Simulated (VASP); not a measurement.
# NiSe (P6_3/mmc) in VASP: notebook

The runs below take NiSe through single point, with PBE+U.

Everything below comes from runs of VASP 6.6.1. Logs are shortened: lines on timing, memory, paths and dates and some standing lists are left out, and cuts for length are marked.

## Step 1: Starting point

The structure is hexagonal, space group P6_3/mmc (No. 194). Conventional cell: a = 3.661 Å, b = 3.661 Å, c = 5.356 Å, α = 90.00°, β = 90.00°, γ = 120.00°. Around Ni (site symmetry -3m) lie 6 Se at 2.50 Å and 2 Ni at 2.68 Å. Se (site symmetry -6m2) is surrounded by 6 Ni at 2.50 Å.

## Step 2: Single point, PBE+U, collinear spin, typed start

INCAR

```
PREC     = Accurate       # precision mode
ENCUT    = 520            # plane-wave cutoff, eV
EDIFF    = 1E-6           # SCF threshold, eV
ISMEAR   = 0              # smearing method
SIGMA    = 0.05           # smearing width, eV
LREAL    = False          # projectors in reciprocal space
LASPH    = True           # aspherical terms in the spheres
NELM     = 150            # most SCF steps
ALGO     = Fast           # electronic algorithm
ISIF     = 2              # what is computed and relaxed
LWAVE    = False          # write WAVECAR
LCHARG   = True           # write CHGCAR
ISPIN    = 2              # spin polarisation
MAGMOM   = 2 2 0 0        # initial moments
LORBIT   = 11             # projections on sites
LMAXMIX  = 4              # l up to which the mixer works
LDAU     = True           # DFT+U
LDAUTYPE = 1            
LDAUL    = 2 -1           # shell
LDAUU    = 8 0            # U, eV
LDAUJ    = 0.5 0        
LDAUPRINT= 1            
GGA      = PE             # functional
LELF     = True           # ELF
LVHAR    = True         
NBANDS   = 28             # bands
```

KPOINTS

```
regular mesh
0
Gamma
  6 6 4
```

POSCAR

```
NiSe
1.0
    3.6613011600      0.0000000000      0.0000000000
   -1.8306505800      3.1707798200      0.0000000000
    0.0000000000      0.0000000000      5.3562009500
Ni Se
2 2
Direct
    0.0000000000      0.0000000000      0.0000000000
    0.0000000000      0.0000000000      0.5000000000
    0.3333333333      0.6666666667      0.2500000000
    0.6666666667      0.3333333333      0.7500000000
```

Potentials or basis: VASP PAW PBE potentials, release 64 (Ni, Se).

Run with:

```
cat potpaw_PBE.64/Ni/POTCAR potpaw_PBE.64/Se/POTCAR > POTCAR
mpirun -np 1 vasp_std > vasp.out
```

OUTCAR:

```text
PREC = Accurate
   ENCUT = 520
   EDIFF = 1E-6
   ISMEAR = 0
   LREAL = False
   LASPH = True
   NELM = 150
   ISIF = 2
   ISPIN = 2
   LORBIT = 11
   GGA = PE

 ion  position               nearest neighbor table
   1  0.000  0.000  0.000-   3 2.50   4 2.50   4 2.50   3 2.50   4 2.50   3 2.50   2 2.68   2 2.68

   2  0.000  0.000  0.500-   3 2.50   4 2.50   4 2.50   3 2.50   4 2.50   3 2.50   1 2.68   1 2.68

   3  0.333  0.667  0.250-   1 2.50   2 2.50   1 2.50   2 2.50   1 2.50   2 2.50
   4  0.667  0.333  0.750-   1 2.50   2 2.50   1 2.50   2 2.50   1 2.50   2 2.50

  LATTYP: Found a hexagonal cell.
 ALAT       =     3.6613011600
 C/A-ratio  =     1.4629228015

  Lattice vectors:

 A1 = (   3.6613011600,   0.0000000000,   0.0000000000)
 A2 = (  -1.8306505800,   3.1707798200,   0.0000000000)
 A3 = (   0.0000000000,   0.0000000000,   5.3562009500)

Analysis of symmetry for initial positions (statically):
=====================================================================
 Subroutine PRICEL returns:
 Original cell was already a primitive cell.

 Routine SETGRP: Setting up the symmetry group for a
 hexagonal supercell.

 Subroutine GETGRP returns: Found 24 space group operations
 (whereof 12 operations were pure point group operations)
 out of a pool of 24 trial point group operations.

The static configuration has the point symmetry D_3d.
 The point group associated with its full space group is D_6h.

Analysis of symmetry for dynamics (positions and initial velocities):
=====================================================================
 Subroutine PRICEL returns:
 Original cell was already a primitive cell.

 Routine SETGRP: Setting up the symmetry group for a
 hexagonal supercell.

 Subroutine GETGRP returns: Found 24 space group operations
 (whereof 12 operations were pure point group operations)
 out of a pool of 24 trial point group operations.

The dynamic configuration has the point symmetry D_3d.
 The point group associated with its full space group is D_6h.

Analysis of structural, dynamic, and magnetic symmetry:
=====================================================================
 Subroutine PRICEL returns:
 Original cell was already a primitive cell.

 Routine SETGRP: Setting up the symmetry group for a
 hexagonal supercell.

 Subroutine GETGRP returns: Found 24 space group operations
 (whereof 12 operations were pure point group operations)
 out of a pool of 24 trial point group operations.

The overall configuration has the point symmetry D_3d.
 The point group associated with its full space group is D_6h.

 Subroutine INISYM returns: Found 24 space group operations
 (whereof 12 operations are pure point group operations),
 and found     1 'primitive' translations

----------------------------------------------------------------------------------------

                                     Primitive cell

  volume of cell :      62.1811

  direct lattice vectors                    reciprocal lattice vectors
     3.661301160  0.000000000  0.000000000     0.273126945  0.157689915  0.000000000
    -1.830650580  3.170779820  0.000000000     0.000000000  0.315379830  0.000000000
     0.000000000  0.000000000  5.356200950     0.000000000  0.000000000  0.186699493

  length of vectors
     3.661301160  3.661301164  5.356200950     0.315379830  0.315379830  0.186699493

  position of ions in fractional coordinates (direct lattice)
     0.000000000  0.000000000  0.000000000
     0.000000000  0.000000000  0.500000000
     0.333333333  0.666666667  0.250000000
     0.666666667  0.333333333  0.750000000

  ion indices of the primitive-cell ions
   primitive index   ion index
                 1           1
                 2           2
                 3           3
                 4           4

[... 108 lines left out ...]
 NGX is ok and might be reduce to    28
   NGX = 13   NGY = 13   NGZ = 19

atom =   1  type =  1  l = 2

 onsite density matrix

spin component  1

  0.9923 -0.0000  0.0000 -0.0244 -0.0000
 -0.0000  1.0069 -0.0000 -0.0000 -0.0244
  0.0000 -0.0000  0.9770 -0.0000  0.0000
 -0.0244 -0.0000 -0.0000  1.0069  0.0000
 -0.0000 -0.0244  0.0000  0.0000  0.9923

spin component  2

  0.7032  0.0000 -0.0000  0.3671  0.0000
  0.0000  0.4683  0.0000  0.0000  0.3671
 -0.0000  0.0000  0.9738  0.0000  0.0000
  0.3671  0.0000  0.0000  0.4683 -0.0000
  0.0000  0.3671  0.0000 -0.0000  0.7032

 occupancies and eigenvectors

  o =  0.2003  v =  0.0000  0.0000  0.0000  0.0000  0.0000 -0.5896 -0.0000 -0.0000  0.8077  0.0000      0.0000  0.0000  0.0000  0.0000  0.0000  0.0000  0.0000  0.0000  0.0000  0.0000
  o =  0.2003  v =  0.0000  0.0000  0.0000  0.0000  0.0000 -0.0000  0.8077  0.0000  0.0000 -0.5896      0.0000  0.0000  0.0000  0.0000  0.0000  0.0000  0.0000  0.0000  0.0000  0.0000
  o =  0.9712  v =  0.0000  0.0000  0.0000  0.0000  0.0000  0.8077 -0.0000  0.0000  0.5896 -0.0000      0.0000  0.0000  0.0000  0.0000  0.0000  0.0000  0.0000  0.0000  0.0000  0.0000
  o =  0.9712  v =  0.0000  0.0000  0.0000  0.0000  0.0000  0.0000  0.5896 -0.0000  0.0000  0.8077      0.0000  0.0000  0.0000  0.0000  0.0000  0.0000  0.0000  0.0000  0.0000  0.0000
  o =  0.9738  v =  0.0000  0.0000  0.0000  0.0000  0.0000  0.0000 -0.0000 -1.0000  0.0000 -0.0000      0.0000  0.0000  0.0000  0.0000  0.0000  0.0000  0.0000  0.0000  0.0000  0.0000
  o =  0.9741  v =  0.8018  0.0000 -0.0000  0.5977  0.0000  0.0000  0.0000  0.0000  0.0000  0.0000      0.0000  0.0000  0.0000  0.0000  0.0000  0.0000  0.0000  0.0000  0.0000  0.0000
  o =  0.9741  v =  0.0000 -0.5977  0.0000  0.0000 -0.8018  0.0000  0.0000  0.0000  0.0000  0.0000      0.0000  0.0000  0.0000  0.0000  0.0000  0.0000  0.0000  0.0000  0.0000  0.0000
  o =  0.9770  v =  0.0000 -0.0000 -1.0000  0.0000 -0.0000  0.0000  0.0000  0.0000  0.0000  0.0000      0.0000  0.0000  0.0000  0.0000  0.0000  0.0000  0.0000  0.0000  0.0000  0.0000
  o =  1.0251  v = -0.5977  0.0000 -0.0000  0.8018 -0.0000  0.0000  0.0000  0.0000  0.0000  0.0000      0.0000  0.0000  0.0000  0.0000  0.0000  0.0000  0.0000  0.0000  0.0000  0.0000
  o =  1.0251  v = -0.0000 -0.8018  0.0000  0.0000  0.5977  0.0000  0.0000  0.0000  0.0000  0.0000      0.0000  0.0000  0.0000  0.0000  0.0000  0.0000  0.0000  0.0000  0.0000  0.0000

atom =   2  type =  1  l = 2

 onsite density matrix

spin component  1

  0.9923  0.0000  0.0000  0.0244 -0.0000
  0.0000  1.0069  0.0000 -0.0000  0.0244
  0.0000  0.0000  0.9770  0.0000  0.0000
  0.0244 -0.0000  0.0000  1.0069 -0.0000
 -0.0000  0.0244  0.0000 -0.0000  0.9923

spin component  2

  0.7032 -0.0000 -0.0000 -0.3671  0.0000
 -0.0000  0.4683 -0.0000  0.0000 -0.3671
 -0.0000 -0.0000  0.9738  0.0000  0.0000
 -0.3671  0.0000  0.0000  0.4683  0.0000
  0.0000 -0.3671  0.0000  0.0000  0.7032

 occupancies and eigenvectors

  o =  0.2003  v =  0.0000  0.0000  0.0000  0.0000  0.0000  0.5896 -0.0000  0.0000  0.8077 -0.0000      0.0000  0.0000  0.0000  0.0000  0.0000  0.0000  0.0000  0.0000  0.0000  0.0000
  o =  0.2003  v =  0.0000  0.0000  0.0000  0.0000  0.0000  0.0000  0.8077 -0.0000  0.0000  0.5896      0.0000  0.0000  0.0000  0.0000  0.0000  0.0000  0.0000  0.0000  0.0000  0.0000
  o =  0.9712  v =  0.0000  0.0000  0.0000  0.0000  0.0000  0.8077  0.0000  0.0000 -0.5896 -0.0000      0.0000  0.0000  0.0000  0.0000  0.0000  0.0000  0.0000  0.0000  0.0000  0.0000
  o =  0.9712  v =  0.0000  0.0000  0.0000  0.0000  0.0000  0.0000 -0.5896 -0.0000 -0.0000  0.8077      0.0000  0.0000  0.0000  0.0000  0.0000  0.0000  0.0000  0.0000  0.0000  0.0000
  o =  0.9738  v =  0.0000  0.0000  0.0000  0.0000  0.0000  0.0000  0.0000 -1.0000 -0.0000 -0.0000      0.0000  0.0000  0.0000  0.0000  0.0000  0.0000  0.0000  0.0000  0.0000  0.0000
  o =  0.9741  v = -0.8018  0.0000  0.0000  0.5977 -0.0000  0.0000  0.0000  0.0000  0.0000  0.0000      0.0000  0.0000  0.0000  0.0000  0.0000  0.0000  0.0000  0.0000  0.0000  0.0000
  o =  0.9741  v =  0.0000 -0.5977 -0.0000  0.0000  0.8018  0.0000  0.0000  0.0000  0.0000  0.0000      0.0000  0.0000  0.0000  0.0000  0.0000  0.0000  0.0000  0.0000  0.0000  0.0000
  o =  0.9770  v =  0.0000 -0.0000  1.0000 -0.0000  0.0000  0.0000  0.0000  0.0000  0.0000  0.0000      0.0000  0.0000  0.0000  0.0000  0.0000  0.0000  0.0000  0.0000  0.0000  0.0000
  o =  1.0251  v = -0.5977 -0.0000 -0.0000 -0.8018  0.0000  0.0000  0.0000  0.0000  0.0000  0.0000      0.0000  0.0000  0.0000  0.0000  0.0000  0.0000  0.0000  0.0000  0.0000  0.0000
  o =  1.0251  v =  0.0000  0.8018  0.0000  0.0000  0.5977  0.0000  0.0000  0.0000  0.0000  0.0000      0.0000  0.0000  0.0000  0.0000  0.0000  0.0000  0.0000  0.0000  0.0000  0.0000

 number of electron      32.0000000 magnetization       4.0000612

 Free energy of the ion-electron system (eV)
  ---------------------------------------------------
  ext. energy  EPLUGINS =         0.00000000
  ---------------------------------------------------
  free energy    TOTEN  =       -12.30452927 eV

  energy without entropy =      -12.30417967  energy(sigma->0) =      -12.30435447

 E-fermi :   7.9421     XC(G=0): -11.3806

 val. band max:        7.7104227363   @ k =   0.0000   0.0000   0.0000
 cond. band min:       7.9576471738   @ k =   0.0000   0.0000   0.0000
 fundamental gap:      0.2472244375
 Fermi energy:         7.9421291872

 spin component 1

 k-point     1 :       0.0000    0.0000    0.0000
  band No.  band energies     occupation
      1      -7.9791      1.00000
      2      -5.5910      1.00000
      3      -2.0623      1.00000
      4      -2.0623      1.00000
      5      -1.2582      1.00000
      6      -1.2582      1.00000
[... 640 lines left out ...]
     27      18.3842      0.00000
     28      18.3842      0.00000
 Fermi energy:         7.9421291872

 spin component 2

 k-point     1 :       0.0000    0.0000    0.0000
  band No.  band energies     occupation
      1      -7.7104      1.00000
      2      -5.3230      1.00000
      3      -0.3095      1.00000
      4       0.1807      1.00000
      5       0.7417      1.00000
      6       0.7417      1.00000
[... 640 lines left out ...]
     27      18.6209      0.00000
     28      18.6209      0.00000

------------------------ aborting loop because EDIFF is reached ----------------------------------------

  FORCE on cell =-STRESS in cart. coord.  units (eV):
  Direction    XX          YY          ZZ          XY          YZ          ZX
  --------------------------------------------------------------------------------------
  -------------------------------------------------------------------------------------
  Total        4.8498249      4.8498250      7.6208967      0.0000000      0.0000000      0.0000000
  in kB      124.9620796    124.9620799    196.3623662      0.0000000      0.0000000      0.0000000
  external PRESSURE =     148.7621752 kB  Pullay stress =       0.0000000 kB

 VOLUME and BASIS-vectors are now :
 -----------------------------------------------------------------------------
  energy-cutoff  :      520.00
  volume of cell :       62.18
      direct lattice vectors                 reciprocal lattice vectors
     3.661301160  0.000000000  0.000000000     0.273126945  0.157689915  0.000000000
    -1.830650580  3.170779820  0.000000000     0.000000000  0.315379830  0.000000000
     0.000000000  0.000000000  5.356200950     0.000000000  0.000000000  0.186699493

 POSITION                                       TOTAL-FORCE (eV/Angst)
 -----------------------------------------------------------------------------------
      0.00000      0.00000      0.00000         0.000000      0.000000      0.000000
      0.00000      0.00000      2.67810         0.000000      0.000000      0.000000
     -0.00000      2.11385      1.33905        -0.000000      0.000000     -0.000000
      1.83065      1.05693      4.01715         0.000000      0.000000     -0.000000
 -----------------------------------------------------------------------------------
    total drift:                               -0.000000      0.000000     -0.000000

  FREE ENERGIE OF THE ION-ELECTRON SYSTEM (eV)
  ---------------------------------------------------
  free  energy   TOTEN  =       -12.3045292682 eV

  energy  without entropy=      -12.3041796732  energy(sigma->0) =      -12.30435447

 total charge

# of ion       s       p       d       tot
------------------------------------------
    1        0.397   0.452   8.265   9.114
    2        0.397   0.452   8.265   9.114
    3        1.442   2.490   0.044   3.976
    4        1.442   2.490   0.044   3.976
--------------------------------------------------
tot          3.678   5.884  16.618  26.180

 magnetization (x)

# of ion       s       p       d       tot
------------------------------------------
    1        0.017   0.026   1.655   1.698
    2        0.017   0.026   1.655   1.698
    3        0.027   0.185   0.006   0.218
    4        0.027   0.185   0.006   0.218
--------------------------------------------------
tot          0.087   0.422   3.323   3.832
```

Run time: 2 min. Hardware: 1 thread of Intel Xeon Platinum 8488C (Sapphire Rapids), shared host; peak memory 0.23 GiB.

What came out:

| Quantity | Value |
| --- | --- |
| Free energy | -12.3045 eV |
| Pressure | 14.9 GPa |
| Band gap on the k mesh | none (metal or under the smearing width) |
| Net moment | 4.00 μB per cell |
| Site moments | Ni +1.70; Se +0.22 μB |
| Valence electrons inside the program's atomic spheres | Ni 9.11; Se 3.98 |

Levels at points of the mesh, in eV from the Fermi level:
Spin up:
| k point | band 14 | band 15 | band 16 | band 17 | band 18 | band 19 | band 20 | band 21 | band 22 | band 23 |
| --- | --- | --- | --- | --- | --- | --- | --- | --- | --- | --- |
| (0.00, 0.00, 0.00) | -1.66 | -1.66 | -1.24 | -1.24 | -0.23 | 2.35 | 2.36 | 5.70 | 5.70 | 8.39 |
| (0.50, 0.00, 0.00) | -5.59 | -4.92 | -4.16 | -2.46 | -0.72 | 2.45 | 3.55 | 3.61 | 5.09 | 9.93 |
| (0.00, 0.00, 0.50) | -3.92 | -1.36 | -1.36 | -1.36 | -1.36 | 3.38 | 3.38 | 5.60 | 5.60 | 5.60 |
| (0.50, 0.00, 0.50) | -6.57 | -2.71 | -2.71 | -2.07 | -2.07 | 2.65 | 2.65 | 5.11 | 5.11 | 8.70 |
Spin down:
| k point | band 11 | band 12 | band 13 | band 14 | band 15 | band 16 | band 17 | band 18 |
| --- | --- | --- | --- | --- | --- | --- | --- | --- |
| (0.00, 0.00, 0.00) | -3.49 | -1.37 | -1.37 | 0.02 | 0.02 | 0.07 | 2.15 | 2.15 |
| (0.50, 0.00, 0.00) | -4.65 | -3.88 | -3.13 | -3.08 | 0.21 | 0.79 | 0.83 | 2.68 |
| (0.00, 0.00, 0.50) | -2.78 | -2.78 | -2.78 | -2.78 | 1.65 | 1.65 | 1.65 | 1.65 |
| (0.50, 0.00, 0.50) | -3.45 | -3.45 | -2.87 | -2.87 | 0.83 | 0.83 | 1.41 | 1.41 |

Eigenvalues of the final occupation matrices:
| site | spin | trace | eigenvalues |
| --- | --- | --- | --- |
| site 1 d | 1 | 4.98 | 0.97 0.97 0.98 1.03 1.03 |
| site 1 d | 2 | 3.32 | 0.20 0.20 0.97 0.97 0.97 |
| site 2 d | 1 | 4.98 | 0.97 0.97 0.98 1.03 1.03 |
| site 2 d | 2 | 3.32 | 0.20 0.20 0.97 0.97 0.97 |

The state reached can hang on the start; a lower one may exist.

## Step 3: Single point, PBE+U, collinear spin, typed start

INCAR

```
SYSTEM = NiSe
PREC = Accurate
ENCUT = 520
EDIFF = 1E-7
ISMEAR = 0
SIGMA = 0.05
LREAL = .FALSE.
LASPH = .TRUE.
NELM = 150
ALGO = Normal
ISIF = 2
LWAVE = .FALSE.
LCHARG = .FALSE.
ISPIN = 2
MAGMOM = 2 2 0 0
LORBIT = 11
LMAXMIX = 4
LDAU = .TRUE.
LDAUTYPE = 1
LDAUL = 2 -1
LDAUU = 8 0
LDAUJ = 0.5 0
LDAUPRINT = 1
GGA = PE
NBANDS = 28
```

KPOINTS

```
regular mesh
0
G
  6 6 4
  0 0 0
```

POSCAR is that of step 2.

Potentials or basis: VASP PAW PBE potentials, release 64 (Ni, Se).

Run with:

```
cat potpaw_PBE.64/Ni/POTCAR potpaw_PBE.64/Se/POTCAR > POTCAR
mpirun -np 1 vasp_std > vasp.out
```

Run time: 2 min. Hardware: 1 thread of Intel Xeon Platinum 8488C (Sapphire Rapids), shared host; peak memory 0.23 GiB.

Results (log left out):

```yaml
Free_energy: -12.3045 eV
Pressure: 14.9 GPa
Band_gap_on_the_k_mesh: none (metal or under the smearing width)
Net_moment: 4.00 μB per cell
Site_moments: Ni +1.70; Se +0.22 μB
Valence_electrons_inside_the_program's_atomic_spheres: Ni 9.11; Se 3.98
```

Stress tensor (GPa, compression positive):
```
12.50  0.00  0.00
 0.00 12.50  0.00
 0.00  0.00 19.65
```

Levels at points of the mesh, in eV from the Fermi level:
Spin up:
```csv
k point,band 15,band 16,band 17,band 18,band 19,band 20,band 21,band 22
"(0.00, 0.00, 0.00)",-1.66,-1.24,-1.24,-0.23,2.35,2.36,5.70,5.70
"(0.50, 0.00, 0.00)",-4.92,-4.15,-2.46,-0.72,2.45,3.55,3.61,5.09
"(0.00, 0.00, 0.50)",-1.36,-1.36,-1.36,-1.36,3.38,3.38,5.60,5.60
"(0.50, 0.00, 0.50)",-2.71,-2.71,-2.07,-2.07,2.65,2.65,5.11,5.11
```
Spin down:
```csv
k point,band 10,band 11,band 12,band 13,band 14,band 15,band 16,band 17,band 18,band 19
"(0.00, 0.00, 0.00)",-3.49,-3.49,-1.37,-1.37,0.02,0.02,0.07,2.15,2.15,2.56
"(0.50, 0.00, 0.00)",-5.35,-4.65,-3.88,-3.13,-3.08,0.21,0.79,0.83,2.68,2.80
"(0.00, 0.00, 0.50)",-3.56,-2.78,-2.78,-2.78,-2.78,1.65,1.65,1.65,1.65,3.66
"(0.50, 0.00, 0.50)",-6.05,-3.45,-3.45,-2.87,-2.87,0.83,0.83,1.41,1.41,3.10
```

Eigenvalues of the final occupation matrices:
```
    site  spin  trace               eigenvalues
site 1 d     1   4.98  0.97 0.97 0.98 1.03 1.03
site 1 d     2   3.32  0.20 0.20 0.97 0.97 0.97
site 2 d     1   4.98  0.97 0.97 0.98 1.03 1.03
site 2 d     2   3.32  0.20 0.20 0.97 0.97 0.97
```
